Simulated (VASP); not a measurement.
# CuSe2: cell size against the level of theory, part 2 of 3

Aim: relax CuSe2 at several levels and hold each cell against experiment. The start is a cell from a database of measured crystal structures.

VASP 6.6.1, plane waves and PAW; the level of theory is named at each step.

Still holding for the runs below: This run has no spin polarisation, although Cu can carry a moment. The k-mesh is coarse for a metal.

So far. Step 2 (Relaxation with PBEsol): It ends with a largest force of 0.008 eV/Å and a pressure of -0.01 GPa. The volume lies -3.1 % from that of the database's start, which holds the thermal and zero-point expansion of its experiment. The conventional cell has a = 4.968, b = 6.125 and c = 3.711 Å.

## (3) Relaxation with LDA

This step: LDA, no spin polarisation; plane waves and PAW (Cu, Se) (VASP 6.6.1).

LDA, the lowest rung, knows the local density alone.

File INCAR:

```
SYSTEM = CuSe2
PREC = Accurate
ENCUT = 520
EDIFF = 1E-06
NELM = 100
ISMEAR = -1
SIGMA = 0.05
LREAL = .FALSE.
ALGO = Normal
GGA = CA
NBANDS = 29
LASPH = .TRUE.
LORBIT = 11
LWAVE = .FALSE.
LCHARG = .FALSE.
KPAR = 2
IBRION = 2
NSW = 60
ISIF = 3
EDIFFG = -0.01
```

File POSCAR:

```
CuSe2
1.0
    5.0252000000      0.0000000000      0.0000000000
    0.0000000000      6.1941000000      0.0000000000
    0.0000000000      0.0000000000      3.7447000000
Cu Se
2 4
Direct
    0.0000000000      0.0000000000      0.0000000000
    0.5000000000      0.5000000000      0.5000000000
    0.8165000000      0.6151000000      0.0000000000
    0.1835000000      0.3849000000      0.0000000000
    0.3165000000      0.8849000000      0.5000000000
    0.6835000000      0.1151000000      0.5000000000
```

File KPOINTS:

```
Automatic mesh
0
Gamma
4 3 5
0 0 0
```

PAW data sets: Cu and Se (PBE family, release 64).

Run with:

```bash
mpirun -np 2 vasp_std
```

The program printed:

```text
[banner, memory and clock lines left out]
running    2 mpi-ranks, on    1 nodes
 distrk:  each k-point on    1 cores,    2 groups
 distr:  one band on    1 cores,    1 groups

 POSCAR found type information on POSCAR CuSe
 POSCAR found :  2 types and       6 ions
 [... a notice as in an earlier step ...]

 LDA part: xc-table for (Slater(with rela. corr.)+CA(PZ))
 , standard interpolation
 POSCAR, INCAR and KPOINTS ok, starting setup
 FFT: planning ... GRIDC
 FFT: planning ... GRID_SOFT
 FFT: planning ... GRID
 WAVECAR not read
 entering main loop
       N       E                     dE             d eps       ncg     rms          rms(c)
DAV:   1     0.387068497323E+03    0.38707E+03   -0.19744E+04  1044   0.175E+03
DAV:   2     0.219154037280E+02   -0.36515E+03   -0.35132E+03  1054   0.377E+02
DAV:   3    -0.268533439045E+02   -0.48769E+02   -0.46778E+02  1467   0.153E+02
DAV:   4    -0.294656927410E+02   -0.26123E+01   -0.25712E+01  1435   0.348E+01
DAV:   5    -0.295428171856E+02   -0.77124E-01   -0.77011E-01  1340   0.547E+00    0.170E+01
DAV:   6    -0.316898437546E+02   -0.21470E+01   -0.57457E+01  1293   0.183E+02    0.138E+01
DAV:   7    -0.268362835847E+02    0.48536E+01   -0.15849E+01  1328   0.100E+02    0.430E+00
DAV:   8    -0.268814765016E+02   -0.45193E-01   -0.41971E+00  1649   0.488E+01    0.355E+00
DAV:   9    -0.267512140161E+02    0.13026E+00   -0.11981E+00  1505   0.247E+01    0.576E-01
DAV:  10    -0.267577606388E+02   -0.65466E-02   -0.74790E-02  1646   0.477E+00    0.470E-01
DAV:  11    -0.267535047813E+02    0.42559E-02   -0.14733E-02  1614   0.354E+00    0.127E-01
DAV:  12    -0.267537235956E+02   -0.21881E-03   -0.41558E-03  1617   0.538E-01    0.296E-02
DAV:  13    -0.267537125412E+02    0.11054E-04   -0.55318E-05  1407   0.497E-02    0.259E-02
DAV:  14    -0.267537050946E+02    0.74466E-05   -0.38457E-05  1513   0.180E-01    0.413E-03
DAV:  15    -0.267537060120E+02   -0.91738E-06   -0.11985E-05  1428   0.262E-02    0.433E-03
DAV:  16    -0.267537059379E+02    0.74113E-07   -0.77935E-08   667   0.261E-03
   1 F= -.26753706E+02 E0= -.26739392E+02  d E =-.267537E+02
 curvature:   0.00 expect dE= 0.000E+00 dE for cont linesearch  0.000E+00
 trial: gam= 0.00000 g(F)=  0.504E-01 g(S)=  0.198E+00 ort = 0.000E+00 (trialstep = 0.100E+01)
 search vector abs. value=  0.249E+00
 bond charge predicted
       N       E                     dE             d eps       ncg     rms          rms(c)
DAV:   1    -0.299446235474E+02   -0.31909E+01   -0.47887E+01  1290   0.130E+02    0.158E+01
DAV:   2    -0.305711218626E+02   -0.62650E+00   -0.44973E+01  1275   0.175E+02    0.103E+01
DAV:   3    -0.269068538013E+02    0.36643E+01   -0.11524E+01  1245   0.106E+02    0.204E+00
DAV:   4    -0.271224138173E+02   -0.21556E+00   -0.40209E+00  1616   0.408E+01    0.416E+00
DAV:   5    -0.268668384644E+02    0.25558E+00   -0.15907E+00  1481   0.345E+01    0.860E-01
DAV:   6    -0.268759444169E+02   -0.91060E-02   -0.14777E-01  1425   0.289E+00    0.655E-01
DAV:   7    -0.268758365446E+02    0.10787E-03   -0.37733E-03  1644   0.716E-01    0.513E-01
DAV:   8    -0.268683362011E+02    0.75003E-02   -0.16191E-02  1448   0.412E+00    0.935E-02
DAV:   9    -0.268687309920E+02   -0.39479E-03   -0.55157E-03  1628   0.402E-01    0.761E-02
DAV:  10    -0.268687226597E+02    0.83323E-05   -0.34515E-05  1608   0.575E-02    0.660E-02
DAV:  11    -0.268686888771E+02    0.33783E-04   -0.69223E-05  1638   0.126E-01    0.214E-02
DAV:  12    -0.268686891650E+02   -0.28789E-06   -0.14054E-05  1656   0.635E-02    0.130E-02
DAV:  13    -0.268686878917E+02    0.12732E-05   -0.28243E-06   755   0.372E-02    0.688E-03
DAV:  14    -0.268686875423E+02    0.34945E-06   -0.12665E-06   652   0.995E-03
   2 F= -.26868688E+02 E0= -.26856691E+02  d E =-.114982E+00
[... from here on, the cycles between the ionic steps are left out ...]
   3 F= -.26870033E+02 E0= -.26857869E+02  d E =-.116327E+00
   4 F= -.26884111E+02 E0= -.26872818E+02  d E =-.140780E-01
   5 F= -.26885218E+02 E0= -.26873824E+02  d E =-.151857E-01
   6 F= -.26886633E+02 E0= -.26875443E+02  d E =-.141482E-02
   7 F= -.26887409E+02 E0= -.26876415E+02  d E =-.219048E-02
   8 F= -.26887500E+02 E0= -.26876585E+02  d E =-.228128E-02
   9 F= -.26887500E+02 E0= -.26876601E+02  d E =-.228169E-02
  10 F= -.26887478E+02 E0= -.26876625E+02  d E =0.223469E-04
  11 F= -.26887537E+02 E0= -.26876657E+02  d E =-.372766E-04
  12 F= -.26887536E+02 E0= -.26876662E+02  d E =-.362620E-04
  13 F= -.26887538E+02 E0= -.26876660E+02  d E =-.377692E-04
  14 F= -.26887538E+02 E0= -.26876658E+02  d E =-.375011E-04
  15 F= -.26887556E+02 E0= -.26876683E+02  d E =-.178673E-04
 trial-energy change:   -0.000018  1 .order   -0.000019   -0.000030   -0.000007
 step:   1.4507(harm=  1.4507)  dis= 0.00089  next Energy=   -26.887558 (dE=-0.199E-04)
 bond charge predicted
       N       E                     dE             d eps       ncg     rms          rms(c)
DAV:   1    -0.268875546465E+02    0.14415E-05   -0.14634E-04  1204   0.701E-02    0.729E-03
DAV:   2    -0.268875553873E+02   -0.74075E-06   -0.10886E-05  1390   0.290E-02    0.340E-03
DAV:   3    -0.268875552797E+02    0.10757E-06   -0.96224E-07   582   0.285E-02
  16 F= -.26887555E+02 E0= -.26876684E+02  d E =-.175885E-04
 curvature:  -0.85 expect dE=-0.338E-04 dE for cont linesearch -0.834E-07
 trial: gam= 1.87046 g(F)=  0.519E-05 g(S)=  0.346E-04 ort =-0.178E-05 (trialstep = 0.260E+00)
 search vector abs. value=  0.146E-03
 reached required accuracy - stopping structural energy minimisation
```

Run time: 2.4 min. Hardware: 2 MPI ranks of AMD EPYC 9R45, shared host; peak memory 0.38 GiB.

Parts of OUTCAR (step 3):

```text
 Found     18 irreducible k-points:

   NELECT =      46.0000    total number of electrons

 E-fermi :   5.4780

 k-point     1 :       0.0000    0.0000    0.0000
  band No.  band energies     occupation
    ...
     17       2.4192      2.00000
     18       2.4385      2.00000
     19       2.5638      2.00000
     20       3.6036      2.00000
     21       3.9488      2.00000
     22       6.2731      0.00000
     23       6.2822      0.00000
     24       6.6654      0.00000
     25       6.9762      0.00000
     26       8.0852      0.00000
    ...

 k-point     2 :       0.2500    0.0000    0.0000
  band No.  band energies     occupation
    ...
     17       2.6440      2.00000
     18       2.6802      2.00000
     19       2.8090      2.00000
     20       4.3312      2.00000
     21       4.3994      2.00000
     22       5.6894      0.02873
     23       6.0375      0.00003
     24       6.2722      0.00000
     25       6.6292      0.00000
     26       6.9273      0.00000
    ...

  Total       -0.0423281     -0.0396999     -0.0306208      0.0000000      0.0000000      0.0000000
  in kB       -0.6175373     -0.5791941     -0.4467357      0.0000000      0.0000000      0.0000000
  external PRESSURE =      -0.5478224 kB  Pullay stress =       0.0000000 kB

  energy-cutoff  :      520.00
  volume of cell :      109.82
      direct lattice vectors                 reciprocal lattice vectors
     4.929259045 -0.000000000  0.000000000     0.202870247  0.000000000  0.000000000
    -0.000000000  6.068667534  0.000000000     0.000000000  0.164780818  0.000000000
     0.000000000  0.000000000  3.671142149     0.000000000  0.000000000  0.272394791

 POSITION                                       TOTAL-FORCE (eV/Angst)
 -----------------------------------------------------------------------------------
      0.00000     -0.00000      0.00000        -0.000000      0.000000      0.000000
      2.46463      3.03433      1.83557        -0.000000      0.000000      0.000000
      3.98629      3.75688      0.00000         0.001021     -0.005087      0.000000
      0.94297      2.31179      0.00000        -0.001021      0.005087      0.000000
      1.52166      5.34612      1.83557         0.001021      0.005087     -0.000000
      3.40760      0.72255      1.83557        -0.001021     -0.005087      0.000000
 -----------------------------------------------------------------------------------
    total drift:                                0.000000      0.000000     -0.000000

  FREE ENERGIE OF THE ION-ELECTRON SYSTEM (eV)
  ---------------------------------------------------
  free  energy   TOTEN  =       -26.8875552797 eV

  energy  without entropy=      -26.8658124525  energy(sigma->0) =      -26.87668387

 total charge
# of ion       s       p       d       tot
------------------------------------------
    1        0.396   0.400   9.198   9.995
    2        0.396   0.400   9.198   9.995
    3        1.497   2.230   0.063   3.791
    4        1.497   2.230   0.063   3.791
    5        1.497   2.230   0.063   3.791
    6        1.497   2.230   0.063   3.791
--------------------------------------------------
tot          6.783   9.720  18.650  35.153

[... 9 parts as in an earlier step ...]

[... 5 further parts left out ...]
```

The PAW data sets were made with PBE, though LDA sets exist; this is a small mismatch.

Step by step:

| step | energy less that of the first step (eV) | largest force (eV/Å) | pressure (GPa) | volume (Å³) |
| --- | --- | --- | --- | --- |
| 1 | 0.0000 | 0.5108 | -3.90 | 116.56 |
| 2 | -0.1150 | 0.3766 | 1.35 | 108.75 |
| 3 | -0.1163 | 0.3910 | 0.93 | 109.39 |
| 4 | -0.1304 | 0.0728 | -0.06 | 109.72 |
| 5 | -0.1315 | 0.0310 | 0.06 | 109.65 |
| 6 | -0.1329 | 0.0188 | -0.01 | 109.75 |
| 7 | -0.1337 | 0.0108 | -0.09 | 109.86 |
| 8 | -0.1338 | 0.0109 | -0.06 | 109.91 |
| 9 | -0.1338 | 0.0113 | -0.12 | 109.92 |
| 10 | -0.1338 | 0.0103 | 0.11 | 109.67 |
| 11 | -0.1338 | 0.0106 | -0.02 | 109.83 |
| 12 | -0.1338 | 0.0101 | 0.06 | 109.79 |
| 13 | -0.1338 | 0.0106 | 0.06 | 109.81 |
| 14 | -0.1338 | 0.0106 | 0.02 | 109.82 |
| 15 | -0.1338 | 0.0045 | -0.11 | 109.82 |
| 16 | -0.1338 | 0.0052 | -0.05 | 109.82 |

| conventional cell, symmetrised | before | after | change |
| --- | --- | --- | --- |
| a (Å) | 5.025 | 4.929 | -1.9 % |
| b (Å) | 6.194 | 6.069 | -2.0 % |
| c (Å) | 3.745 | 3.671 | -2.0 % |
| volume (Å³/atom) | 19.43 | 18.30 | -5.8 % |

The atoms that moved most (Å, as changes of fractional coordinates times the final cell):

```csv
atom,dx,dy,dz,length
Se3,-0.038,0.024,0.000,0.045
Se5,-0.038,-0.024,0.000,0.045
Se4,0.038,-0.024,0.000,0.045
Se6,0.038,0.024,0.000,0.045
```

The relaxed structure:

```xyz
6
Lattice="4.9293 0.0000 0.0000 0.0000 6.0687 0.0000 0.0000 0.0000 3.6711" Properties=species:S:1:pos:R:3 pbc="T T T"
Cu    0.0000    0.0000    0.0000
Cu    2.4646    3.0343    1.8356
Se    3.9863    3.7569    0.0000
Se    0.9430    2.3118    0.0000
Se    1.5217    5.3461    1.8356
Se    3.4076    0.7225    1.8356
```

This step gave:

```
free energy (TOTEN)             : -26.89 eV
energy at zero smearing         : -26.88 eV
Fermi energy                    : 5.478 eV
pressure                        : -0.05478 GPa
SCF cycles over all ionic steps : 113
```

It ends at 18.30 Å³/atom, -5.8 % from the start, with -0.05 GPa left. The conventional cell has a = 4.929, b = 6.069 and c = 3.671 Å.

## (4) Relaxation with PBE

This step: PBE, no spin polarisation; plane waves and PAW (Cu, Se) (VASP 6.6.1).

PBE, the usual starting point, adds the gradient of the density.

INCAR: that of step 3 with these lines changed.

```diff
@@ -9,3 +9,3 @@
 ALGO = Normal
-GGA = CA
+GGA = PE
 NBANDS = 29
```

POSCAR is that of step 3.

KPOINTS is that of step 3.

Run with:

```bash
mpirun -np 2 vasp_std
```

The program printed:

```text
[banner, memory and clock lines left out]
running    2 mpi-ranks, on    1 nodes
[...]
LDA part: xc-table for (Slater+PW92), standard interpolation
 POSCAR, INCAR and KPOINTS ok, starting setup
[...]
entering main loop
       N       E                     dE             d eps       ncg     rms          rms(c)
DAV:   1     0.390957286922E+03    0.39096E+03   -0.19787E+04  1044   0.175E+03
DAV:   2     0.268042198523E+02   -0.36415E+03   -0.35030E+03  1054   0.378E+02
DAV:   3    -0.216236439149E+02   -0.48428E+02   -0.46481E+02  1459   0.152E+02
DAV:   4    -0.242118317112E+02   -0.25882E+01   -0.25501E+01  1432   0.345E+01
[...]
DAV:  14    -0.219939700627E+02    0.10320E-04   -0.67273E-05  1527   0.236E-01    0.624E-03
DAV:  15    -0.219939712971E+02   -0.12344E-05   -0.16489E-05  1585   0.451E-02    0.528E-03
DAV:  16    -0.219939709874E+02    0.30968E-06   -0.45698E-07   682   0.206E-02
   1 F= -.21993971E+02 E0= -.21979411E+02  d E =-.219940E+02
[... from here on, the cycles between the ionic steps are left out ...]
   2 F= -.22016362E+02 E0= -.22003383E+02  d E =-.223909E-01
   3 F= -.22034137E+02 E0= -.22020616E+02  d E =-.401657E-01
   4 F= -.22035709E+02 E0= -.22022181E+02  d E =-.157232E-02
   5 F= -.22038128E+02 E0= -.22024514E+02  d E =-.399145E-02
   6 F= -.22038193E+02 E0= -.22024552E+02  d E =-.405677E-02
   7 F= -.22038392E+02 E0= -.22024648E+02  d E =-.198619E-03
   8 F= -.22038448E+02 E0= -.22024608E+02  d E =-.254363E-03
   9 F= -.22038588E+02 E0= -.22024656E+02  d E =-.140552E-03
  10 F= -.22038606E+02 E0= -.22024645E+02  d E =-.157773E-03
  11 F= -.22038640E+02 E0= -.22024601E+02  d E =-.341601E-04
 trial-energy change:   -0.000034  1 .order   -0.000030   -0.000041   -0.000019
 step:   1.5793(harm=  1.5793)  dis= 0.00116  next Energy=   -22.038644 (dE=-0.388E-04)
 reached required accuracy - stopping structural energy minimisation
```

The job ended after 2.2 min (2 MPI ranks; peak memory 0.45 GiB; 3.9 min of CPU time).

From OUTCAR (step 4):

```text
  Total       -0.0142837      0.0273065      0.0122970      0.0000000      0.0000000      0.0000000
  in kB       -0.1909678      0.3650781      0.1644059      0.0000000      0.0000000      0.0000000
  external PRESSURE =       0.1128387 kB  Pullay stress =       0.0000000 kB

 POSITION                                       TOTAL-FORCE (eV/Angst)
 -----------------------------------------------------------------------------------
      5.04754      6.26124      3.79186         0.000000      0.000000      0.000000
      2.52377      3.13062      1.89593         0.000000      0.000000      0.000000
      4.09282      3.84667      3.79186         0.003160     -0.001834      0.000000
      0.95471      2.41457      0.00000        -0.003160      0.001834      0.000000
      1.56905      5.54519      1.89593         0.003160      0.001834      0.000000
      3.47848      0.71605      1.89593        -0.003160     -0.001834     -0.000000
 -----------------------------------------------------------------------------------
    total drift:                               -0.000000      0.000000     -0.000000

  FREE ENERGIE OF THE ION-ELECTRON SYSTEM (eV)
  ---------------------------------------------------
  free  energy   TOTEN  =       -22.0386397575 eV

  energy  without entropy=      -22.0105615539  energy(sigma->0) =      -22.02460066

[... 2 parts as in an earlier step ...]

[... 2 further parts left out ...]
[key lines of the parts left out:]
E-fermi :   4.7473
```

Step by step:

```
step  energy less that of the first step (eV)  largest force (eV/Å)  pressure (GPa)  volume (Å³)
   1                                   0.0000                0.4768            2.65       116.56
   2                                  -0.0224                0.2199           -1.72       122.07
   3                                  -0.0402                0.0692           -0.03       119.79
   4                                  -0.0417                0.0584           -0.10       119.80
   5                                  -0.0442                0.0280           -0.01       119.81
   6                                  -0.0442                0.0234           -0.03       119.81
   7                                  -0.0444                0.0148            0.06       119.71
   8                                  -0.0445                0.0071            0.12       119.62
   9                                  -0.0446                0.0113            0.06       119.77
  10                                  -0.0446                0.0125           -0.01       119.82
  11                                  -0.0447                0.0037            0.01       119.84
```

```csv
"conventional cell, symmetrised",before,after,change
a (Å),5.025,5.048,+0.4 %
b (Å),6.194,6.261,+1.1 %
c (Å),3.745,3.792,+1.3 %
volume (Å³/atom),19.43,19.97,+2.8 %
```

The atoms that moved most (Å, as changes of fractional coordinates times the final cell):

```csv
atom,dx,dy,dz,length
Se3,-0.028,-0.005,0.000,0.029
Se6,0.028,-0.005,0.000,0.029
Se5,-0.028,0.005,0.000,0.029
Se4,0.028,0.005,0.000,0.029
```

The relaxed structure:

```xyz
6
Lattice="5.0475 0.0000 0.0000 0.0000 6.2612 0.0000 0.0000 0.0000 3.7919" Properties=species:S:1:pos:R:3 pbc="T T T"
Cu    0.0000    0.0000    0.0000
Cu    2.5238    3.1306    1.8959
Se    4.0928    3.8467    0.0000
Se    0.9547    2.4146    0.0000
Se    1.5691    5.5452    1.8959
Se    3.4785    0.7161    1.8959
```

It ends at 19.97 Å³/atom, +2.8 % from the start, with 0.01 GPa left. The conventional cell has a = 5.048, b = 6.261 and c = 3.792 Å.

[end of part 2 of 3]

[Lines on the potential files, build, host, timing and source positions are cut from VASP's logs without a mark.]

[Logs are printed without paths, hosts, clocks, repeated set-up lines and the standing remarks that a program may print on its own settings, such as how far it seeks lower states.]

[Hosts, paths, dates, database ids (printed as entryN), source tags and the programs' standing remarks are cut or masked in the printed files.]

[A measured line is paired with the nearest computed mode of its activity, which favours agreement.]

[In band tables of VASP the shares of atoms and orbitals are scaled to a sum of 1 inside the atoms' spheres.]
